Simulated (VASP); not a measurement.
# Nb4B7 (a cell with a defect) in VASP: further runs, part 2 of 2

VASP 6.6.1. Earlier steps stand in the parts before.

## 3. Relaxation of the atoms, r2SCAN

The input, POSCAR:

```
Nb4B7
1.0
    6.1719995426      0.0000000000      0.0000000000
   -3.0859997713      5.3451083961      0.0000000000
    0.0000000000      0.0000000000      3.3060000000
Nb B
4 7
Direct
    0.0000000000      0.0000000000      0.0000000000
    0.0000000000      0.5000000000      0.0000000000
    0.5000000000      0.0000000000      0.0000000000
    0.5000000000      0.5000000000      0.0000000000
    0.1666666667      0.3333333333      0.5000000000
    0.1666666667      0.8333333333      0.5000000000
    0.3333333333      0.6666666667      0.5000000000
    0.6666666667      0.3333333333      0.5000000000
    0.8333333333      0.1666666667      0.5000000000
    0.6666666667      0.8333333333      0.5000000000
    0.8333333333      0.6666666667      0.5000000000
```

The input, INCAR.step1:

```
SYSTEM = Nb4B7
PREC = Accurate
ENCUT = 500
ISMEAR = 0
SIGMA = 0.1
LREAL = .FALSE.
LASPH = .TRUE.
NELM = 120
GGA = PE
ALGO = Normal
EDIFF = 1E-5
LWAVE = .TRUE.
LCHARG = .FALSE.
GGA_COMPAT = .FALSE.
IBRION = 2
EDIFFG = -0.01
NELMIN = 4
NSW = 100
```

The input, INCAR.step2:

```
SYSTEM = Nb4B7
PREC = Accurate
ENCUT = 500
EDIFF = 1E-7
ISMEAR = 0
SIGMA = 0.1
LREAL = .FALSE.
LASPH = .TRUE.
NELM = 120
ALGO = Normal
ISIF = 2
LWAVE = .FALSE.
LCHARG = .FALSE.
METAGGA = R2SCAN
LMIXTAU = .TRUE.
IBRION = 2
NSW = 45
EDIFFG = -0.02
ISTART = 1
GGA_COMPAT = .FALSE.
NELMIN = 4
```

The input, KPOINTS:

```
regular mesh
0
G
  2 2 3
  0 0 0
```

Potentials or basis: VASP PAW PBE potentials, release 64 (Nb_sv, B).

On the command line:

```console
cat potpaw_PBE.64/Nb_sv/POTCAR potpaw_PBE.64/B/POTCAR > POTCAR
cp INCAR.step1 INCAR
mpirun -np 1 vasp_std > vasp.out
cp INCAR.step2 INCAR
mpirun -np 1 vasp_std > vasp.out
```

OUTCAR:

```text
SYSTEM = Nb4B7
   PREC = Accurate
   ENCUT = 500
   EDIFF = 1E-7
   ISMEAR = 0
   LREAL = .FALSE.
   LASPH = .TRUE.
   NELM = 120
   ISIF = 2
   METAGGA = R2SCAN
   IBRION = 2
   NSW = 45
   EDIFFG = -0.02
   ISTART = 1
   NELMIN = 4

 ion  position               nearest neighbor table
   1  0.000  0.000  0.000-  10 2.43  10 2.43  11 2.43   5 2.43   5 2.43  11 2.43   6 2.43   9 2.43
                             9 2.43   6 2.43
   2  0.000  0.500  0.000-   7 2.43   8 2.43   7 2.43   8 2.43   6 2.43   6 2.43   9 2.43   9 2.43
                            11 2.43   5 2.43   5 2.43  11 2.43
   3  0.500  0.000  0.000-   6 2.43   9 2.43   6 2.43   9 2.43   8 2.43   7 2.43   8 2.43   7 2.43
                            10 2.43  10 2.43
   4  0.500  0.500  0.000-   5 2.43  11 2.43   5 2.43  11 2.43  10 2.43  10 2.43   7 2.43   8 2.43
                             8 2.43   7 2.43
   5  0.167  0.333  0.500-   9 1.78   7 1.78   4 2.43   4 2.43   1 2.43   1 2.43   2 2.43   2 2.43
[... 7 lines left out ...]
   9  0.833  0.167  0.500-   8 1.78   5 1.78  10 1.78   3 2.43   3 2.43   2 2.43   2 2.43   1 2.43
                             1 2.43
  10  0.667  0.833  0.500-  11 1.78   7 1.78   9 1.78   1 2.43   1 2.43   4 2.43   4 2.43   3 2.43
                             3 2.43
  11  0.833  0.667  0.500-  10 1.78   6 1.78   8 1.78   4 2.43   4 2.43   1 2.43   1 2.43   2 2.43
                             2 2.43

  LATTYP: Found a hexagonal cell.
 ALAT       =     6.1719995426
 C/A-ratio  =     0.5356448874

  Lattice vectors:
[... 171 lines left out ...]

 number of electron      73.0000002 magnetization

 Free energy of the ion-electron system (eV)
  ---------------------------------------------------
  ext. energy  EPLUGINS =         0.00000000
  ---------------------------------------------------
  free energy    TOTEN  =      -158.64300467 eV

  energy without entropy =     -158.61473897  energy(sigma->0) =     -158.62887182

------------------------ aborting loop because EDIFF is reached ----------------------------------------

  FORCE on cell =-STRESS in cart. coord.  units (eV):
  Direction    XX          YY          ZZ          XY          YZ          ZX
  --------------------------------------------------------------------------------------
  -------------------------------------------------------------------------------------
  Total        2.5059467      2.5059467     -5.7604514      0.0000000      0.0000000      0.0000000
  in kB       36.8126560     36.8126560    -84.6217197      0.0000000      0.0000000      0.0000000
  external PRESSURE =      -3.6654693 kB  Pullay stress =       0.0000000 kB
[... 122 lines left out ...]
--------------------------------------- Ionic step        4  -------------------------------------------

 number of electron      72.9999999 magnetization

 Free energy of the ion-electron system (eV)
  ---------------------------------------------------
  ext. energy  EPLUGINS =         0.00000000
  ---------------------------------------------------
  free energy    TOTEN  =      -158.69298551 eV

  energy without entropy =     -158.67130980  energy(sigma->0) =     -158.68214766

 E-fermi :  11.3763     XC(G=0): -13.9296

 val. band max:       11.3714586719   @ k =   0.0000   0.0000   0.3333
 cond. band min:      12.1202054204   @ k =   0.0000   0.0000   0.3333
 fundamental gap:      0.7487467485
 Fermi energy:        11.3763209305

 k-point     1 :       0.0000    0.0000    0.0000
  band No.  band energies     occupation
      1     -45.9242      2.00000
      2     -45.5292      2.00000
      3     -45.4580      2.00000
      4     -45.4580      2.00000
      5     -21.6141      2.00000
      6     -21.6141      2.00000
[... 211 lines left out ...]
  FREE ENERGIE OF THE ION-ELECTRON SYSTEM (eV)
  ---------------------------------------------------
  free  energy   TOTEN  =      -158.6929855095 eV

  energy  without entropy=     -158.6713098033  energy(sigma->0) =     -158.68214766

 reached required accuracy - stopping structural energy minimisation
```

Run time: 11 min. Hardware: 1 thread of Intel Xeon Platinum 8259CL at 2.50GHz (Skylake/Cascade Lake), shared host; peak memory 0.25 GiB.

Results:

```
Free energy                  : -158.6930 eV
Energy gained by relaxing    : 4.5 meV/atom
Ionic steps                  : 4
Pressure after relaxing      : -1.0 GPa
Largest force after relaxing : 0.011 eV/Å
Band gap on the k mesh       : zero (an odd number of electrons rules out a gap without spin polarisation)
```

Forces on the atoms (eV/Å):
```
Nb   0.000  0.000  0.000
Nb   0.000  0.000  0.000
Nb   0.000  0.000  0.000
Nb   0.000  0.001  0.000
B   -0.009  0.005  0.000
B    0.000 -0.011  0.000
B   -0.007 -0.004  0.000
B    0.009  0.005  0.000
B    0.000  0.008  0.000
B    0.000  0.000  0.000
B    0.007 -0.004  0.000
```

Stress tensor (GPa, compression positive):
```
 2.61  0.00  0.00
 0.00  2.61  0.00
 0.00  0.00 -8.13
```

The path:
```tsv
step	energy change (eV)	largest force (eV/Å)	pressure (GPa)
1	0.0000	0.7587	-0.37
2	-0.0489	0.1297	-0.94
3	-0.0490	0.1165	-0.93
4	-0.0500	0.0108	-0.97
```

Final structure:
```
CELL_PARAMETERS angstrom
6.17200 0.00000 0.00000
-3.08600 5.34511 0.00000
0.00000 0.00000 3.30600
ATOMIC_POSITIONS crystal
Nb 0.00684 0.00342 0.00000
Nb 0.00000 0.50000 0.00000
Nb 0.49658 0.00342 0.00000
Nb 0.49658 0.49316 0.00000
B 0.16813 0.33187 0.50000
B 0.16813 0.83626 0.50000
B 0.33282 0.66641 0.50000
B 0.66374 0.33187 0.50000
B 0.83359 0.16718 0.50000
B 0.66667 0.83333 0.50000
B 0.83359 0.66641 0.50000
```

Caveat: the k points lie up to 0.63 Å⁻¹ apart, too coarse for converged energies and pressures of a metal; the PAW data sets were made with another functional, which shifts forces and pressure a little; an odd number of electrons without spin polarisation forces a metal; a magnetic or distorted state may lie lower.

The gap in the log of VASP goes by the Fermi energy; the results here count the filled bands.